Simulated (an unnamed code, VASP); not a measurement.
# TlBr in two plane-wave programs, part 2 of 2

Wanted: the spread between two codes on one cell, functional and k mesh. The cell is taken from a series of VASP runs on this material, whose earlier steps may have relaxed, scaled or displaced it; both programs get it as it stands.

VASP 6.6.1 and the unnamed code.

So far. Step 3 (VASP: band structure, PBE): The run ends at a pressure of 1.15 GPa.

## 5. VASP: band structure, PBE, spin-orbit coupling

Level of this step: PBE, spin-orbit coupling; plane waves and PAW (Tl_d, Br) (VASP).

The same path points are solved in both programs, so levels can be compared one by one.

Input file INCAR:

```
SYSTEM = TlBr
PREC = Accurate
ENCUT = 400
EDIFF = 1E-06
NELM = 100
ISMEAR = 0
SIGMA = 0.02
LREAL = .FALSE.
ALGO = Normal
GGA = PE
LNONCOLLINEAR = .TRUE.
MAGMOM = 0 0 0 0 0 0
NBANDS = 32
GGA_COMPAT = .FALSE.
LASPH = .TRUE.
LSORBIT = .TRUE.
LORBIT = 11
LWAVE = .FALSE.
LCHARG = .FALSE.
KPAR = 4
ISIF = 2
```

Input file POSCAR:

```
TlBr
1.0
    3.9800000000      0.0000000000      0.0000000000
    0.0000000000      3.9800000000      0.0000000000
    0.0000000000      0.0000000000      3.9800000000
Tl Br
1 1
Direct
    0.0000000000      0.0000000000      0.0000000000
    0.5000000000      0.5000000000      0.5000000000
```

Input file KPOINTS:

```
Automatic mesh
0
Gamma
8 8 8
0 0 0
```

Input file KPOINTS_OPT:

```
Line mode
16
Line-mode
Reciprocal
  0.00000000   0.00000000   0.00000000 GAMMA
  0.00000000   0.50000000   0.00000000 X

  0.00000000   0.50000000   0.00000000 X
  0.50000000   0.50000000   0.00000000 M

  0.50000000   0.50000000   0.00000000 M
  0.00000000   0.00000000   0.00000000 GAMMA

  0.00000000   0.00000000   0.00000000 GAMMA
  0.50000000   0.50000000   0.50000000 R

  0.50000000   0.50000000   0.50000000 R
  0.00000000   0.50000000   0.00000000 X

  0.50000000   0.50000000   0.00000000 M
  0.50000000   0.50000000   0.50000000 R
```

PAW data sets: Tl_d and Br (PBE family, release 64).

Run with:

```console
$ mpirun -np 4 vasp_ncl
```

Numbers of over 12 decimals in the logs are rounded to 6 here.

The program printed:

```text
[... set-up lines as in an earlier step ...]
 entering main loop
       N       E                     dE             d eps       ncg     rms          rms(c)
DAV:   1     0.954738679735E+02    0.95474E+02   -0.82952E+03  2352   0.889E+02
DAV:   2    -0.120567708214E+01   -0.96680E+02   -0.92825E+02  2656   0.220E+02
DAV:   3    -0.596603164917E+01   -0.47604E+01   -0.47373E+01  2680   0.420E+01
DAV:   4    -0.600058971705E+01   -0.34558E-01   -0.34554E-01  2472   0.426E+00
[...]
DAV:  11    -0.574724795650E+01   -0.66451E-04   -0.13082E-04  2400   0.665E-02    0.915E-03
DAV:  12    -0.574724996876E+01   -0.20123E-05   -0.68845E-06  2680   0.167E-02    0.554E-03
DAV:  13    -0.574725016846E+01   -0.19970E-06   -0.14346E-06  2120   0.810E-03
   1 F= -.57472502E+01 E0= -.57472502E+01  d E =-.531830E-16  mag=     0.0000     0.0000     0.0000
 Start KPOINTS_OPT (optional k-point list driver)
k-point batch [1-35\96]
       N       E                     dE             ncg
DAV:   1     0.225325110583E+03   -0.11225E+05     2328
DAV:   2    -0.321362397993E+04   -0.34389E+04     2744
DAV:   3    -0.338184202421E+04   -0.16822E+03     2624
DAV:   4    -0.338311649799E+04   -0.12745E+01     2656
DAV:   5    -0.338313208492E+04   -0.15587E-01     2640
DAV:   6    -0.338313246178E+04   -0.37686E-03     2696
DAV:   7    -0.338313247349E+04   -0.11710E-04     2632
DAV:   8    -0.338313247383E+04   -0.33868E-06     1856
[...]
k-point batch [71-96\96]
       N       E                     dE             ncg
DAV:   1     0.582721848642E+04   -0.14374E+05     1704
DAV:   2     0.333811113980E+04   -0.24891E+04     1888
DAV:   3     0.322187268830E+04   -0.11624E+03     1984
DAV:   4     0.322103270530E+04   -0.83998E+00     1880
DAV:   5     0.322102296960E+04   -0.97357E-02     1920
DAV:   6     0.322102273872E+04   -0.23088E-03     1880
DAV:   7     0.322102273179E+04   -0.69277E-05     1936
DAV:   8     0.322102273160E+04   -0.18673E-06     1256
```

Parts of OUTCAR (step 5):

```text
  Total        0.3995134      0.3995134      0.3995134      0.0000000     -0.0000000     -0.0000000
  in kB       10.1529622     10.1529622     10.1529622      0.0000000     -0.0000000     -0.0000000
  external PRESSURE =      10.1529622 kB  Pullay stress =       0.0000000 kB

  FREE ENERGIE OF THE ION-ELECTRON SYSTEM (eV)
  ---------------------------------------------------
  free  energy   TOTEN  =        -5.7472501685 eV

  energy  without entropy=       -5.7472501685  energy(sigma->0) =       -5.74725017

 magnetization (x)
# of ion       s       p       d       tot
------------------------------------------
    1        0.000  -0.000  -0.000   0.000
    2       -0.000   0.000  -0.000  -0.000
--------------------------------------------------
tot          0.000  -0.000  -0.000   0.000

 magnetization (y)
# of ion       s       p       d       tot
------------------------------------------
    1        0.000   0.000   0.000   0.000
    2       -0.000   0.000   0.000   0.000
--------------------------------------------------
tot          0.000   0.000   0.000   0.000

 magnetization (z)
# of ion       s       p       d       tot
------------------------------------------
    1        0.000   0.000  -0.000   0.000
    2       -0.000   0.000   0.000   0.000
--------------------------------------------------
tot         -0.000   0.000   0.000   0.000

[... 2 parts as in an earlier step ...]

[... 2 further parts left out ...]
[key lines of the parts left out:]
E-fermi :   2.5114
```

VASP adds spin-orbit coupling inside the spheres on scalar-relativistic partial waves, which describe the 6p1/2 states imperfectly, so such gaps can be off by a tenth of an eV or more.

## 6. The unnamed code: band structure, PBE, spin-orbit coupling

The same cell, functional, mesh and smearing now go to the unnamed code, which takes its cutoff from its data sets.

The cell is taken from a series of VASP runs on this material, whose earlier steps may have relaxed, scaled or displaced it; both programs get it as it stands.

Input file input.yaml:

```yaml
crystal:
  lattice:
    - [3.98, 0.0, 0.0]
    - [0.0, 3.98, 0.0]
    - [0.0, 0.0, 3.98]
  atoms:
    - { symbol: Tl, position: [0.0, 0.0, 0.0] }
    - { symbol: Br, position: [0.5, 0.5, 0.5] }
hamiltonian:
  xc: pbe
  pseudopotentials: { kind: paw_fr }
magnetization:
  noncollinear: true
  spin_orbit: true
kpoints:
  mp_grid: { grid: [8, 8, 8] }
  band_path:
    path:
      - [0.0, 0.0, 0.0]
      - [0.0, 0.1, 0.0]
      - [0.0, 0.2, 0.0]
      - [0.0, 0.3, 0.0]
      - [0.0, 0.43333, 0.0]
      - [0.0, 0.5, 0.0]
      - [0.1, 0.5, 0.0]
      - [0.2, 0.5, 0.0]
      - [0.33333, 0.5, 0.0]
      - [0.43333, 0.5, 0.0]
      - [0.5, 0.5, 0.0]
      - [0.36667, 0.36667, 0.0]
      - [0.26667, 0.26667, 0.0]
      - [0.16667, 0.16667, 0.0]
      - [0.06667, 0.06667, 0.0]
      - [0.03333, 0.03333, 0.03333]
      - [0.13333, 0.13333, 0.13333]
      - [0.23333, 0.23333, 0.23333]
      - [0.33333, 0.33333, 0.33333]
      - [0.46667, 0.46667, 0.46667]
      - [0.5, 0.5, 0.5]
      - [0.46667, 0.5, 0.46667]
      - [0.36667, 0.5, 0.36667]
      - [0.23333, 0.5, 0.23333]
      - [0.13333, 0.5, 0.13333]
      - [0.03333, 0.5, 0.03333]
      - [0.5, 0.5, 0.03333]
      - [0.5, 0.5, 0.16667]
      - [0.5, 0.5, 0.26667]
      - [0.5, 0.5, 0.36667]
      - [0.5, 0.5, 0.5]
    npoints: 1
scf:
  occupations: { method: gaussian, width: 0.02 }
  n_extra_bands: 14
output:
  forces: true
  stress: true
  eigenvalues: true
```

Run with:

```console
$ dft run input.yaml --threads 2 --pin off --max-ram 4608MiB --backend cpu --events-out ev --progress --plain --runs-dir out
```

The program printed:

```text
[...]
non-collinear run that drives no moment, with spin-orbit: no starting moment large enough to seed its density (crystal.atoms[].spin), no starting occupations that ask for one, no magnetisation constraint and no magnetic field, so the semilocal B_xc is pinned to zero
Crystal: 2 atoms, lattice volume = 63.045 Å³
[...]
k-point 1: bands = [... 16 lower, 4.0600, 4.0600, 4.0671, 4.0671, 10.2460, 10.2460, 11.8057, 11.8057, ... 10 higher]
  k-point 2: bands = [... 16 lower, 4.2293, 4.2293, 4.3197, 4.3197, 8.9144, 8.9144, 11.0910, 11.0910, ... 10 higher]
  k-point 34: bands = [... 16 lower, 3.3277, 3.3277, 3.3277, 3.3277, 6.4263, 6.4263, 7.6164, 7.6164, ... 10 higher]
[key lines of the parts left out:]
SCF converged after 7 iterations
Magnetization: |M| = 0.0000 μB,  M = (+0.0000, +0.0000, +0.0000) μB
Free energy (F): -14265.020201 eV
Fermi energy:    5.804151 eV
P = ⅓ Tr σ = 1.0468 GPa (10.468 kbar)
```

Elapsed: 22 s, on 2 threads of Arm Neoverse N1, shared host; peak memory 0.46 GiB; 38 s of CPU time.

## 7. Differences

What differs besides the data sets and the points named for the pairs above, as far as they apply: spin-orbit coupling enters by fully relativistic files in the unnamed code and inside the spheres in VASP. Total energies have different zeros and are not compared.

Compared:

```tsv
quantity	unnamed code	VASP	difference
pressure (GPa)	1.05	1.02	+0.03
gap over the path points (eV)	1.245	1.352	-0.107
```

Levels at points of the path, from each program's valence-band top (eV; 8 filled, then empty):

```tsv
k (reciprocal lattice)	unnamed code	VASP
0.000 0.000 0.000	-4.65 -4.65 -1.74 -1.74 -1.19 -1.19 -1.19 -1.19 5.64 5.64 6.99 6.99 6.99 6.99	-4.67 -4.67 -1.72 -1.72 -1.18 -1.18 -1.18 -1.18 5.82 5.82 6.99 6.99 6.99 6.99
0.000 0.100 0.000	-4.74 -4.74 -1.69 -1.69 -1.15 -1.15 -1.14 -1.14 5.26 5.26 6.76 6.76 7.05 7.05	-4.75 -4.75 -1.66 -1.66 -1.13 -1.13 -1.13 -1.13 5.41 5.41 6.79 6.79 7.05 7.05
0.000 0.200 0.000	-4.97 -4.97 -1.54 -1.54 -1.03 -1.03 -0.99 -0.99 4.31 4.31 6.19 6.19 7.21 7.21	-4.98 -4.98 -1.51 -1.51 -1.02 -1.02 -0.98 -0.98 4.40 4.40 6.25 6.25 7.22 7.22
0.000 0.300 0.000	-5.25 -5.25 -1.33 -1.33 -0.87 -0.87 -0.70 -0.70 3.16 3.16 5.66 5.66 6.72 6.72	-5.26 -5.26 -1.31 -1.31 -0.86 -0.86 -0.69 -0.69 3.22 3.22 5.74 5.74 6.73 6.73
0.000 0.433 0.000	-5.51 -5.51 -1.12 -1.12 -0.71 -0.71 -0.14 -0.14 1.89 1.89 5.20 5.20 6.25 6.25	-5.52 -5.52 -1.10 -1.10 -0.70 -0.70 -0.14 -0.14 1.94 1.94 5.29 5.29 6.26 6.26
0.000 0.500 0.000	-5.55 -5.55 -1.09 -1.09 -0.69 -0.69 0.00 0.00 1.65 1.65 5.14 5.14 6.19 6.19	-5.55 -5.55 -1.07 -1.07 -0.68 -0.68 0.00 0.00 1.70 1.70 5.23 5.23 6.19 6.19
0.100 0.500 0.000	-5.46 -5.46 -1.30 -1.30 -0.81 -0.81 -0.20 -0.20 2.02 2.02 5.11 5.11 6.15 6.15	-5.47 -5.47 -1.28 -1.28 -0.79 -0.79 -0.20 -0.20 2.07 2.07 5.19 5.19 6.16 6.16
0.200 0.500 0.000	-5.21 -5.21 -1.89 -1.89 -0.93 -0.93 -0.68 -0.68 2.75 2.75 4.98 4.98 6.27 6.27	-5.21 -5.21 -1.87 -1.87 -0.92 -0.92 -0.67 -0.67 2.81 2.81 5.05 5.05 6.30 6.30
0.333 0.500 0.000	-4.61 -4.61 -2.63 -2.63 -1.88 -1.88 -0.79 -0.79 3.71 3.71 4.89 4.89 6.82 6.82	-4.61 -4.61 -2.62 -2.62 -1.87 -1.87 -0.77 -0.77 3.79 3.79 4.92 4.92 6.86 6.86
0.433 0.500 0.000	-4.01 -4.01 -2.96 -2.96 -2.70 -2.70 -0.78 -0.78 4.12 4.12 5.03 5.03 7.27 7.27	-4.02 -4.02 -2.94 -2.94 -2.68 -2.68 -0.76 -0.76 4.23 4.23 5.04 5.04 7.32 7.32
```

Among the levels compared at these points, filled levels agree within 28 meV and empty ones within 181 meV. The unnamed code's pressure holds a Pulay correction of 0.02 GPa; VASP's holds none.

## 8. The unnamed code: single point, PBE, spin-orbit coupling

With cell and atoms fixed, the geometry can't cause a difference; cores, projectors, grids and the points listed under the comparison can.

The cell is taken from a series of VASP runs on this material, whose earlier steps may have relaxed, scaled or displaced it; both programs get it as it stands.

input.yaml, the sections that differ from step 6:

```yaml
kpoints:
  mp_grid: { grid: [8, 8, 8] }
scf:
  occupations: { method: gaussian, width: 0.02 }
  n_extra_bands: 8
output:
  forces: true
  stress: true
  eigenvalues: true
  write_density: true
  write_potential: true
  elf: true
  volumetric_format: npy
# crystal, hamiltonian, magnetization: as in step 6
```

The program printed:

```text
[...]
Crystal: 2 atoms, lattice volume = 63.045 Å³
Basis set: ecut = 420 eV, 1237 PW (Γ), exchange–correlation on 54×54×54 points (8 copies of the dense FFT grid, shifted against one another)
Bands: 28, of which v1, the nominal top of the filled ones, is band 20 counted from 1 (19 counted from 0)
Symmetry: 48 space group operations + 48 with time reversal
[...]
k-point 0: bands = [... 16 lower, 3.9932, 3.9932, 3.9932, 3.9932, 10.8175, 10.8175, 12.1677, 12.1677, ... 4 higher]
  k-point 1: bands = [... 16 lower, 4.0600, 4.0600, 4.0671, 4.0671, 10.2460, 10.2460, 11.8057, 11.8057, ... 4 higher]
  k-point 2: bands = [... 16 lower, 4.2293, 4.2293, 4.3197, 4.3197, 8.9144, 8.9144, 11.0910, 11.0910, ... 4 higher]
  k-point 34: bands = [... 16 lower, 3.3277, 3.3277, 3.3277, 3.3277, 6.4263, 6.4263, 7.6164, 7.6164, ... 4 higher]
[key lines of the parts left out:]
SCF converged after 7 iterations
Magnetization: |M| = 0.0000 μB,  M = (+0.0000, +0.0000, +0.0000) μB
Free energy (F): -14265.020201 eV
Fermi energy:    5.804144 eV
P = ⅓ Tr σ = 1.0469 GPa (10.469 kbar)
```

Elapsed: 14 s, on 2 threads; peak memory 0.45 GiB; 26 s of CPU time.

The run ends at a pressure of 1.05 GPa.

## 9. VASP: single point, PBE, spin-orbit coupling

The same cell, functional, mesh and smearing now go to VASP, with its own data sets and cutoff.

INCAR: that of step 5 with these lines changed.

```diff
@@ -3,3 +3,3 @@
 ENCUT = 400
-EDIFF = 1E-06
+EDIFF = 1E-08
 NELM = 100
@@ -20,2 +20 @@
 KPAR = 4
-ISIF = 2
```

POSCAR is that of step 5.

KPOINTS is that of step 5.

Input file KPOINTS_OPT:

```
points round the band edges
26
Reciprocal
  0.5000000000   0.0000000000   0.0000000000 1
  0.5000000000   0.5000000000   0.5000000000 1
  0.4949325066   0.0000000000   0.0000000000 1
  0.5050674934   0.0000000000   0.0000000000 1
  0.5000000000  -0.0050674934   0.0000000000 1
  0.5000000000   0.0050674934   0.0000000000 1
  0.5000000000   0.0000000000  -0.0050674934 1
  0.5000000000   0.0000000000   0.0050674934 1
  0.4809968998   0.0000000000   0.0000000000 1
  0.5190031002   0.0000000000   0.0000000000 1
  0.5000000000  -0.0190031002   0.0000000000 1
  0.5000000000   0.0190031002   0.0000000000 1
  0.5000000000   0.0000000000  -0.0190031002 1
  0.5000000000   0.0000000000   0.0190031002 1
  0.4949325066   0.5000000000   0.5000000000 1
  0.5050674934   0.5000000000   0.5000000000 1
  0.5000000000   0.4949325066   0.5000000000 1
  0.5000000000   0.5050674934   0.5000000000 1
  0.5000000000   0.5000000000   0.4949325066 1
  0.5000000000   0.5000000000   0.5050674934 1
  0.4809968998   0.5000000000   0.5000000000 1
  0.5190031002   0.5000000000   0.5000000000 1
  0.5000000000   0.4809968998   0.5000000000 1
  0.5000000000   0.5190031002   0.5000000000 1
  0.5000000000   0.5000000000   0.4809968998 1
  0.5000000000   0.5000000000   0.5190031002 1
```

Run with:

```console
$ mpirun -np 4 vasp_ncl
```

The program printed:

```text
[... set-up lines as in an earlier step ...]
 entering main loop
       N       E                     dE             d eps       ncg     rms          rms(c)
[... 12 cycles as in an earlier step ...]
DAV:  13    -0.574725016944E+01   -0.20068E-06   -0.14444E-06  2432   0.810E-03    0.224E-03
DAV:  14    -0.574725000131E+01    0.16813E-06   -0.16329E-07  2600   0.263E-03    0.150E-03
DAV:  15    -0.574724993552E+01    0.65792E-07   -0.11201E-07  2472   0.175E-03    0.345E-04
DAV:  16    -0.574724993776E+01   -0.22458E-08   -0.10226E-08  2256   0.640E-04
   1 F= -.57472499E+01 E0= -.57472499E+01  d E =-.545878E-16  mag=    -0.0000    -0.0000    -0.0000
 Start KPOINTS_OPT (optional k-point list driver)
k-point batch [1-26\26]
       N       E                     dE             ncg
DAV:   1     0.189679560160E+03   -0.13518E+05     1736
DAV:   2    -0.229129991917E+04   -0.24810E+04     1864
DAV:   3    -0.240390756858E+04   -0.11261E+03     2048
DAV:   4    -0.240473462048E+04   -0.82705E+00     1968
DAV:   5    -0.240474372610E+04   -0.91056E-02     1968
DAV:   6    -0.240474393279E+04   -0.20669E-03     1968
DAV:   7    -0.240474393879E+04   -0.59917E-05     1976
DAV:   8    -0.240474393898E+04   -0.18934E-06     1960
DAV:   9    -0.240474393898E+04   -0.53033E-08     1520
```

OUTCAR, selected parts (step 9):

```text
  Total        0.4006054      0.4006054      0.4006054      0.0000000      0.0000000      0.0000000
  in kB       10.1807127     10.1807127     10.1807127      0.0000000      0.0000000      0.0000000
  external PRESSURE =      10.1807127 kB  Pullay stress =       0.0000000 kB

 POSITION                                       TOTAL-FORCE (eV/Angst)
 -----------------------------------------------------------------------------------
      0.00000      0.00000      0.00000         0.000000      0.000000      0.000000
      1.99000      1.99000      1.99000         0.000000      0.000000      0.000000
 -----------------------------------------------------------------------------------
    total drift:                               -0.000000      0.000000      0.000000

  FREE ENERGIE OF THE ION-ELECTRON SYSTEM (eV)
  ---------------------------------------------------
  free  energy   TOTEN  =        -5.7472499378 eV

  energy  without entropy=       -5.7472499378  energy(sigma->0) =       -5.74724994

 magnetization (x)
# of ion       s       p       d       tot
------------------------------------------
    1       -0.000  -0.000   0.000  -0.000
    2        0.000  -0.000  -0.000  -0.000
--------------------------------------------------
tot         -0.000  -0.000  -0.000  -0.000

 magnetization (y)
# of ion       s       p       d       tot
------------------------------------------
    1       -0.000  -0.000   0.000  -0.000
    2        0.000  -0.000  -0.000  -0.000
--------------------------------------------------
tot         -0.000  -0.000  -0.000  -0.000

 magnetization (z)
# of ion       s       p       d       tot
------------------------------------------
    1        0.000  -0.000   0.000   0.000
    2       -0.000  -0.000   0.000  -0.000
--------------------------------------------------
tot          0.000  -0.000   0.000  -0.000

[... 2 parts as in an earlier step ...]

[... 1 further part left out ...]
[key lines of the parts left out:]
E-fermi :   2.5110
```

The run ends at a pressure of 1.02 GPa.

## 10. Comparison

The two programs side by side:

```tsv
quantity	unnamed code	VASP	difference
pressure (GPa)	1.05	1.02	+0.03
gap on the k mesh (eV)	1.245	1.352	-0.107
```

A gap on the mesh is an upper bound, since the band edges may lie between its points. The unnamed code's pressure holds a Pulay correction of 0.02 GPa; VASP's holds none.

## 11. Further runs

Further runs change the set-up of one program: the unnamed code's method, potentials or start, or VASP's data sets, cutoff or form of LDA. The table gives the unnamed code less VASP for each quantity, since a change that brings one quantity closer may part another.

```tsv
run	pressure (GPa)	gap on the k mesh (eV)
as above	0.029	-0.11
The unnamed code's larger PAW set (cutoff 800 eV)	0.029	-0.100
norm-conserving potentials (cutoff 844 eV)	0.027	-0.10
```

Wall times of the further runs, in the table's order: the unnamed code 36 s and the unnamed code 14 s, on 2 threads of Arm Neoverse N1, shared host.

## 12. What came out

```json
{
  "difference in gap over the path points (band structure, PBE)": "-0.0060 eV",
  "difference in gap over the path points (band structure, PBE, spin-orbit coupling)": "-0.11 eV",
  "difference in gap on the k mesh (single point, PBE, spin-orbit coupling)": "-0.11 eV"
}
```

What this shows: The difference in gap on the k mesh is -0.11 eV (single point, PBE, spin-orbit coupling), beyond the 0.08 eV picked in this series as the mark of a large difference. For single point, PBE, spin-orbit coupling, no further run moves any of the tabulated differences by more than a quarter of its size. 4 further runs of this series are not shown here. Such differences can come from data sets, numerical settings and the points named under the comparisons, not from the functional's error against experiment.

[Lines on the potential files, build, host, timing and source positions are cut from VASP's logs without a mark.]

[Logs are printed without paths, hosts, clocks, repeated set-up lines and the standing remarks that a program may print on its own settings, such as how far it seeks lower states.]

[Hosts, paths, dates, database ids (printed as entryN), source tags and the programs' standing remarks are cut or masked in the printed files.]
